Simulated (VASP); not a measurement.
# YS (I4mm) in VASP: a series of runs

Runs on YS. Level: PBEsol. Tasks: single point.

Everything below comes from runs of VASP 6.6.1. Logs are shortened: lines on timing, memory, paths and dates and some standing lists are left out, and cuts for length are marked.

## 1. The cell of the first run

It takes space group I4mm (No. 107, tetragonal). Conventional cell: a = 3.880 Å, b = 3.880 Å, c = 5.487 Å, α = 90.00°, β = 90.00°, γ = 90.00°. Within 3.5 Å of Y (site symmetry 4mm) lie 6 S at 2.67 to 2.82 Å. Within 3.5 Å of S (site symmetry 4mm) lie 6 Y at 2.67 to 2.82 Å.

## 2. Single point, PBEsol

Contents of INCAR:

```
SYSTEM = YS
PREC     = Accurate       ! precision mode
ENCUT    = 520            ! plane-wave cutoff, eV
EDIFF    = 1E-7           ! SCF threshold, eV
ISMEAR   = 0              ! smearing method
SIGMA    = 0.15           ! smearing width, eV
LREAL    = .FALSE.        ! projectors in reciprocal space
LASPH    = .TRUE.         ! aspherical terms in the spheres
NELM     = 80             ! most SCF steps
ALGO     = Normal         ! electronic algorithm
ISIF     = 2              ! what is computed and relaxed
LWAVE    = .FALSE.        ! write WAVECAR
LCHARG   = .FALSE.        ! write CHGCAR
GGA      = PS             ! functional
NBANDS   = 16             ! bands
```

Contents of KPOINTS:

```
Automatic mesh
0
G
  16 16 16
  0 0 0
```

Contents of POSCAR:

```
YS
1.0
    0.0000000000      2.7436500000      2.7436500000
    2.7436500000      0.0000000000      2.7436500000
    2.7436500000      2.7436500000      0.0000000000
Y S
1 1
Direct
    0.4863320759      0.4863320759      0.5136679241
    0.0000000000      0.0000000000      0.0000000000
```

Potentials or basis: VASP PAW PBE potentials, release 64 (Y_sv, S).

Launch:

```console
cat potpaw_PBE.64/Y_sv/POTCAR potpaw_PBE.64/S/POTCAR > POTCAR
mpirun -np 1 vasp_std > vasp.out
```

OUTCAR:

```text
SYSTEM = YS
   PREC = Accurate
   ENCUT = 520
   EDIFF = 1E-7
   ISMEAR = 0
   LREAL = .FALSE.
   LASPH = .TRUE.
   NELM = 80
   ISIF = 2
   GGA = PS

 ion  position               nearest neighbor table
   1  0.486  0.486  0.514-   2 2.67   2 2.74   2 2.74   2 2.74   2 2.74   2 2.82
   2  0.000  0.000  0.000-   1 2.67   1 2.74   1 2.74   1 2.74   1 2.74   1 2.82

  LATTYP: Found a face centered cubic cell.
 ALAT       =     5.4873000000

  Lattice vectors:

 A1 = (   0.0000000000,   2.7436500000,   2.7436500000)
 A2 = (   2.7436500000,   0.0000000000,   2.7436500000)
 A3 = (   2.7436500000,   2.7436500000,   0.0000000000)

Analysis of symmetry for initial positions (statically):
=====================================================================
 Subroutine PRICEL returns:
 Original cell was already a primitive cell.

 Routine SETGRP: Setting up the symmetry group for a
 face centered cubic supercell.

 Subroutine GETGRP returns: Found  8 space group operations
 (whereof  8 operations were pure point group operations)
 out of a pool of 48 trial point group operations.

The static configuration has the point symmetry C_4v.

Analysis of symmetry for dynamics (positions and initial velocities):
=====================================================================
 Subroutine PRICEL returns:
 Original cell was already a primitive cell.

 Routine SETGRP: Setting up the symmetry group for a
 face centered cubic supercell.

 Subroutine GETGRP returns: Found  8 space group operations
 (whereof  8 operations were pure point group operations)
 out of a pool of 48 trial point group operations.

The dynamic configuration has the point symmetry C_4v.

 Subroutine INISYM returns: Found  8 space group operations
 (whereof  8 operations are pure point group operations),
 and found     1 'primitive' translations

----------------------------------------------------------------------------------------

                                     Primitive cell

  volume of cell :      41.3063

  direct lattice vectors                    reciprocal lattice vectors
     0.000000000  2.743650000  2.743650000    -0.182238988  0.182238988  0.182238988
     2.743650000  0.000000000  2.743650000     0.182238988 -0.182238988  0.182238988
     2.743650000  2.743650000  0.000000000     0.182238988  0.182238988 -0.182238988

  length of vectors
     3.880107040  3.880107040  3.880107040     0.315647187  0.315647187  0.315647187

  position of ions in fractional coordinates (direct lattice)
     0.486332076  0.486332076  0.513667924
     0.000000000  0.000000000  0.000000000

  ion indices of the primitive-cell ions
   primitive index   ion index
                 1           1
                 2           2

----------------------------------------------------------------------------------------

 KPOINTS: Automatic mesh

Automatic generation of k-mesh.
 Grid dimensions read from file:
 generate k-points for:   16   16   16

 Generating k-lattice:

  Cartesian coordinates                     Fractional coordinates (reciprocal lattice)
    -0.011389937  0.011389937  0.011389937     0.062500000  0.000000000  0.000000000
     0.011389937 -0.011389937  0.011389937     0.000000000  0.062500000  0.000000000
     0.011389937  0.011389937 -0.011389937     0.000000000  0.000000000  0.062500000

  Length of vectors
     0.019727949  0.019727949  0.019727949

  Shift w.r.t. Gamma in fractional coordinates (k-lattice)
     0.000000000  0.000000000  0.000000000

 Subroutine IBZKPT returns following result:
 ===========================================

 Found    349 irreducible k-points:

 Following reciprocal coordinates:
            Coordinates               Weight
  0.000000  0.000000  0.000000      1.000000
  0.062500  0.000000  0.000000      8.000000
  0.125000  0.000000  0.000000      8.000000
  0.187500  0.000000  0.000000      8.000000
  0.250000  0.000000  0.000000      8.000000
  0.312500  0.000000  0.000000      8.000000
[... 16 lines left out ...]
  0.000000  0.437500  0.062500     16.000000
  0.500000  0.062500  0.000000      8.000000
 [... further k-points ...]
   k-points           NKPTS =    349   k-points in BZ     NKDIM =    349   number of bands    NBANDS=     16
   number of dos      NEDOS =    301   number of ions     NIONS =      2
   total plane-waves  NPLWV =  27000
   dimension x,y,z NGX =    30 NGY =   30 NGZ =   30
   dimension x,y,z NGXF=    60 NGYF=   60 NGZF=   60
   ions per type =               1   1
   NGX,Y,Z   is equivalent  to a cutoff of  12.85, 12.85, 12.85 a.u.
   NGXF,Y,Z  is equivalent  to a cutoff of  25.71, 25.71, 25.71 a.u.
 SYSTEM =  YS
   PREC   = accura    normal or accurate (medium, high low for compatibility)
   ISTART =      0    job   : 0-new  1-cont  2-samecut
   ICHARG =      2    charge: 1-file 2-atom 10-const
   ISPIN  =      1    spin polarized calculation?
   LNONCOLLINEAR =      F non collinear calculations
   LSORBIT =      F    spin-orbit coupling
   LASPH  =      T    aspherical Exc in radial PAW
   ENCUT  =  520.0 eV  38.22 Ry    6.18 a.u.   7.21  7.21  7.21*2*pi/ulx,y,z
   NELM   =     80;   NELMIN=  2; NELMDL= -5     # of ELM steps
   EDIFF  = 0.1E-06   stopping-criterion for ELM
   LREAL  =      F    real-space projection
   EDIFFG = 0.1E-05   stopping-criterion for IOM
   NSW    =      0    number of steps for IOM
   IBRION =     -1    ionic relax: 0-MD 1-quasi-New 2-CG
   NFREE  =      0    steps in history (QN), initial steepest desc. (CG)
   ISIF   =      2    stress and relaxation
   ISYM   =      2    0-nonsym 1-usesym 2-fastsym
   POTIM  = 0.5000    time-step for ionic-motion
   TEBEG  =    0.0;   TEEND  =   0.0 temperature during run
   PSTRESS=    0.0 pullay stress
   NELECT =      17.0000    total number of electrons
   NUPDOWN=      -1.0000    fix difference up-down
   EMIN   =  10.00;   EMAX   =-10.00  energy-range for DOS
   EFERMI =   0.00;   METHOD = LEGACY
   ISMEAR =     0;   SIGMA  =   0.15  broadening in eV -4-tet -1-fermi 0-gaus
   EFERMI_NEDOS =   21; number of points for ismear=-14 and -15
   IALGO  =     38    algorithm
   IMIX   =      4    mixing-type and parameters
     AMIX     =   0.40;   BMIX     =  1.00
     AMIX_MAG =   1.60;   BMIX_MAG =  1.00
  volume/ion in A,a.u.               =      20.65       139.37
  Fermi-wavevector in a.u.,A,eV,Ry     =   1.217734  2.301184 20.175754  1.482876
  Thomas-Fermi vector in A             =   2.353044
   LORBIT       =      0    0 simple, 1 ext, 2 COOP (PROOUT), +10 PAW based schemes
   GGA     = PS    functional components
   LHFCALC =     F    Hartree Fock is set to
   AEXX    =    0.0000 exact exchange contribution
   IVDW    =     0    specifies the selected vdW correction
   LEPSILON=     F    determine dielectric tensor
   LRPA    =     F    only Hartree local field effects (RPA)
 non-spin polarized calculation
 Gauss-broadening in eV      SIGMA  =   0.15
  energy-cutoff  :      520.00
  volume of cell :       41.31
 maximum number of plane-waves:      1139
 NGX is ok and might be reduce to    30
   NGX = 15   NGY = 15   NGZ = 15

 number of electron      16.9999999 magnetization

 Free energy of the ion-electron system (eV)
  ---------------------------------------------------
  ext. energy  EPLUGINS =         0.00000000
  ---------------------------------------------------
  free energy    TOTEN  =       -15.45658414 eV

  energy without entropy =      -15.44708258  energy(sigma->0) =      -15.45183336

 E-fermi :   6.7384     XC(G=0): -10.6832

 val. band max:        6.7309496082   @ k =   0.3750   0.1250   0.0000
 cond. band min:       6.7401180225   @ k =   0.1250  -0.4375   0.3125
 fundamental gap:      0.0091684143
 Fermi energy:         6.7384213560

 k-point     1 :       0.0000    0.0000    0.0000
  band No.  band energies     occupation
      1     -36.5129      2.00000
      2     -16.4771      2.00000
      3     -16.4712      2.00000
      4     -16.4712      2.00000
      5      -8.3568      2.00000
      6       3.3168      2.00000
[... 8 lines left out ...]
     15      13.4756      0.00000
     16      19.3541      0.00000

 k-point     2 :       0.0625    0.0000    0.0000
  band No.  band energies     occupation
      1     -36.5118      2.00000
      2     -16.4925      2.00000
      3     -16.4757      2.00000
      4     -16.4725      2.00000
      5      -8.3109      2.00000
      6       3.0590      2.00000
[... 8 lines left out ...]
     15      13.6640      0.00000
     16      18.9223      0.00000

 k-point     3 :       0.1250    0.0000    0.0000
  band No.  band energies     occupation
      1     -36.5085      2.00000
      2     -16.5442      2.00000
      3     -16.4797      2.00000
      4     -16.4761      2.00000
      5      -8.1790      2.00000
      6       2.4938      2.00000
[... 8 lines left out ...]
     15      14.1804      0.00000
     16      17.9995      0.00000

 k-point     4 :       0.1875    0.0000    0.0000
  band No.  band energies     occupation
      1     -36.5037      2.00000
      2     -16.6201      2.00000
      3     -16.4852      2.00000
      4     -16.4816      2.00000
      5      -7.9778      2.00000
      6       1.8058      2.00000
[... 8 lines left out ...]
     15      14.8059      0.00000
     16      17.1515      0.00000
[... 324 lines left out ...]
 k-point    22 :       0.4375    0.0625    0.0000
  band No.  band energies     occupation
      1     -36.4843      2.00000
      2     -16.8882      2.00000
      3     -16.5116      2.00000
      4     -16.5092      2.00000
      5      -7.1479      2.00000
      6      -0.1567      2.00000
[... 8 lines left out ...]
     15      13.7030      0.00000
     16      13.7811      0.00000

 k-point    23 :       0.0000    0.4375    0.0625
  band No.  band energies     occupation
      1     -36.4843      2.00000
      2     -16.8878      2.00000
      3     -16.5126      2.00000
      4     -16.5085      2.00000
      5      -7.1483      2.00000
      6      -0.1572      2.00000
[... 8 lines left out ...]
     15      13.6842      0.00000
     16      13.7968      0.00000

 k-point    24 :       0.5000    0.0625    0.0000
  band No.  band energies     occupation
      1     -36.4825      2.00000
      2     -16.9132      2.00000
      3     -16.5170      2.00000
      4     -16.5084      2.00000
      5      -7.0579      2.00000
      6      -0.3257      2.00000
[... 8 lines left out ...]
     15      13.2569      0.00000
     16      13.4885      0.00000

 [... further k-points ...]

------------------------ aborting loop because EDIFF is reached ----------------------------------------

  FORCE on cell =-STRESS in cart. coord.  units (eV):
  Direction    XX          YY          ZZ          XY          YZ          ZX
  --------------------------------------------------------------------------------------
  -------------------------------------------------------------------------------------
  Total       -0.4081270     -0.4081270     -0.1889154      0.0000000     -0.0000000     -0.0000000
  in kB      -15.8303231    -15.8303231     -7.3276025      0.0000000     -0.0000000     -0.0000000
  external PRESSURE =     -12.9960829 kB  Pullay stress =       0.0000000 kB

 VOLUME and BASIS-vectors are now :
 -----------------------------------------------------------------------------
  energy-cutoff  :      520.00
  volume of cell :       41.31
      direct lattice vectors                 reciprocal lattice vectors
     0.000000000  2.743650000  2.743650000    -0.182238988  0.182238988  0.182238988
     2.743650000  0.000000000  2.743650000     0.182238988 -0.182238988  0.182238988
     2.743650000  2.743650000  0.000000000     0.182238988  0.182238988 -0.182238988

 POSITION                                       TOTAL-FORCE (eV/Angst)
 -----------------------------------------------------------------------------------
      2.74365      2.74365      2.66865         0.000000      0.000000      0.554303
      0.00000      0.00000      0.00000         0.000000      0.000000     -0.554303
 -----------------------------------------------------------------------------------
    total drift:                               -0.000000     -0.000000     -0.000067

  FREE ENERGIE OF THE ION-ELECTRON SYSTEM (eV)
  ---------------------------------------------------
  free  energy   TOTEN  =       -15.4565841369 eV

  energy  without entropy=      -15.4470825843  energy(sigma->0) =      -15.45183336
```

It took 7.7 min on 1 thread of Intel Xeon 8259CL, shared host; peak memory 0.39 GiB.

What came out:

* Free energy: -15.4566 eV
* Pressure: -1.3 GPa
* Largest force: 0.554 eV/Å
* Band gap on the k mesh: zero (an odd number of electrons rules out a gap without spin polarisation)

Forces in eV/Å, atoms in the order of the input:
```
Y    0.000  0.000  0.554
S    0.000  0.000 -0.554
```

Caveat: the cell differs from its parent crystal (all Y atoms moved +0.075 Å, as atom 1 towards its neighbour atom 2 (S) at 2.744 Å); the PAW data sets were made with another functional, which shifts forces and pressure a little; an odd number of electrons without spin polarisation forces a metal; a magnetic or distorted state may lie lower.

## 3. Single point, PBEsol

Contents of INCAR:

```
PREC     = Accurate       # precision mode
ENCUT    = 520            # plane-wave cutoff, eV
EDIFF    = 1E-7           # SCF threshold, eV
ISMEAR   = 0              # smearing method
SIGMA    = 0.15           # smearing width, eV
LREAL    = F              # projectors in reciprocal space
LASPH    = T              # aspherical terms in the spheres
NELM     = 60             # most SCF steps
ALGO     = Normal         # electronic algorithm
ISIF     = 2              # what is computed and relaxed
LWAVE    = F              # write WAVECAR
LCHARG   = F              # write CHGCAR
GGA      = PS             # functional
NBANDS   = 16             # bands
```

Contents of KPOINTS:

```
Automatic mesh
0
Gamma
  16 16 16
```

POSCAR, as its differences from that of step 2:

```diff
@@ -8,3 +8,3 @@
 Direct
-    0.4863320759      0.4863320759      0.5136679241
+    0.4794981138      0.4794981138      0.5205018862
     0.0000000000      0.0000000000      0.0000000000
```

Potentials or basis: VASP PAW PBE potentials, release 64 (Y_sv, S).

Launch:

```console
cat potpaw_PBE.64/Y_sv/POTCAR potpaw_PBE.64/S/POTCAR > POTCAR
mpirun -np 1 vasp_std > vasp.out
```

Wall time 7.3 min (1 thread of Intel Xeon 8259CL, shared host); peak memory 0.39 GiB.

Results (log left out):

| Property | Result |
| --- | --- |
| Free energy | -15.4304 eV |
| Pressure | -1.0 GPa |
| Largest force | 0.843 eV/Å |
| Band gap on the k mesh | zero (an odd number of electrons rules out a gap without spin polarisation) |

Forces in eV/Å, atoms in the order of the input:
```
Y    0.000  0.000  0.843
S    0.000  0.000 -0.843
```

Stress tensor (GPa, compression positive):
```
-1.62  0.00  0.00
 0.00 -1.62  0.00
 0.00  0.00  0.30
```

Levels at points of the mesh, in eV from the Fermi level:
```tsv
k point	band 6	band 7	band 8	band 9	band 10	band 11	band 12	band 13
(0.00, 0.00, 0.00)	-3.45	-3.44	-3.44	-0.17	-0.12	-0.12	0.67	0.77
(0.50, 0.00, 0.00)	-7.13	-5.25	-5.24	1.94	2.69	2.79	2.82	5.66
(0.50, 0.50, 0.00)	-5.50	-4.10	-4.10	-2.36	1.94	3.16	3.83	3.83
(0.00, 0.50, 0.50)	-5.52	-4.21	-4.10	-2.23	1.95	3.15	3.84	3.85
```

Caveat: the cell differs from its parent crystal (all Y atoms moved +0.113 Å, as atom 1 towards its neighbour atom 2 (S) at 2.744 Å); the PAW data sets were made with another functional, which shifts forces and pressure a little; an odd number of electrons without spin polarisation forces a metal; a magnetic or distorted state may lie lower.

## 4. Single point, PBEsol

Contents of INCAR:

```
SYSTEM = YS
ALGO = Normal ; EDIFF = 1E-6
ENCUT = 520 ; GGA = PS
ISIF = 2 ; ISMEAR = 0
LASPH = .TRUE. ; LCHARG = .FALSE.
LREAL = .FALSE. ; LWAVE = .FALSE.
NBANDS = 16 ; NELM = 60
PREC = Accurate ; SIGMA = 0.15
```

Contents of KPOINTS:

```
k-points
0
G
  16 16 16
  0 0 0
```

POSCAR, as its differences from that of step 3:

```diff
@@ -8,3 +8,3 @@
 Direct
-    0.4794981138      0.4794981138      0.5205018862
+    0.4931660379      0.4931660379      0.5068339621
     0.0000000000      0.0000000000      0.0000000000
```

Launch:

```console
cat potpaw_PBE.64/Y_sv/POTCAR potpaw_PBE.64/S/POTCAR > POTCAR
mpirun -np 1 vasp_std > vasp.out
```

Run time: 6.5 min. Hardware: 1 thread of Intel Xeon 8259CL, shared host; peak memory 0.39 GiB.

It converged, with:

```yaml
Free_energy: -15.4721 eV
Pressure: -1.5 GPa
Largest_force: 0.275 eV/Å
Band_gap_on_the_k_mesh: zero (an odd number of electrons rules out a gap without spin polarisation)
```

Forces in eV/Å, atoms in the order of the input:
```
Y    0.000  0.000  0.275
S    0.000  0.000 -0.275
```

Stress tensor (GPa, compression positive):
```
-1.56  0.00  0.00
 0.00 -1.56  0.00
 0.00  0.00 -1.35
```

Levels at points of the mesh, in eV from the Fermi level:
```
           k point  band 7  band 8  band 9  band 10  band 11  band 12
(0.00, 0.00, 0.00)   -3.40   -3.40   -0.20    -0.19    -0.19     0.65
(0.50, 0.00, 0.00)   -5.26   -5.26    1.99     2.70     2.79     2.79
(0.50, 0.50, 0.00)   -4.11   -4.11   -2.37     1.91     3.17     3.83
(0.00, 0.50, 0.50)   -4.12   -4.11   -2.36     1.91     3.17     3.84
```

Caveat: the cell differs from its parent crystal (all Y atoms moved +0.037 Å, as atom 1 towards its neighbour atom 2 (S) at 2.744 Å); the PAW data sets were made with another functional, which shifts forces and pressure a little; an odd number of electrons without spin polarisation forces a metal; a magnetic or distorted state may lie lower.

## 5. Summary

| cell | gap on the mesh (eV) | pressure (GPa) | largest force (eV/Å) |
| --- | --- | --- | --- |
| as given, atomic positions A | none | -1.3 | 0.55 |
| as given, atomic positions B | none | -1.0 | 0.84 |
| as given, atomic positions C | none | -1.5 | 0.27 |

Alike in all rows: task single point; level PBEsol; potentials or basis VASP PAW PBE potentials, release 64 (Y_sv, S); no spin polarisation; k mesh 16 × 16 × 16; cutoff (eV) 520; smearing gaussian 0.15 eV.

Caveats: the PAW data sets were made with another functional, which shifts forces and pressure a little; an odd number of electrons without spin polarisation forces a metal; a magnetic or distorted state may lie lower.

Total energies depend on the potentials used, so only differences within one code and one set of settings carry meaning.

The gap in the log of VASP goes by the Fermi energy; the results here count the filled bands.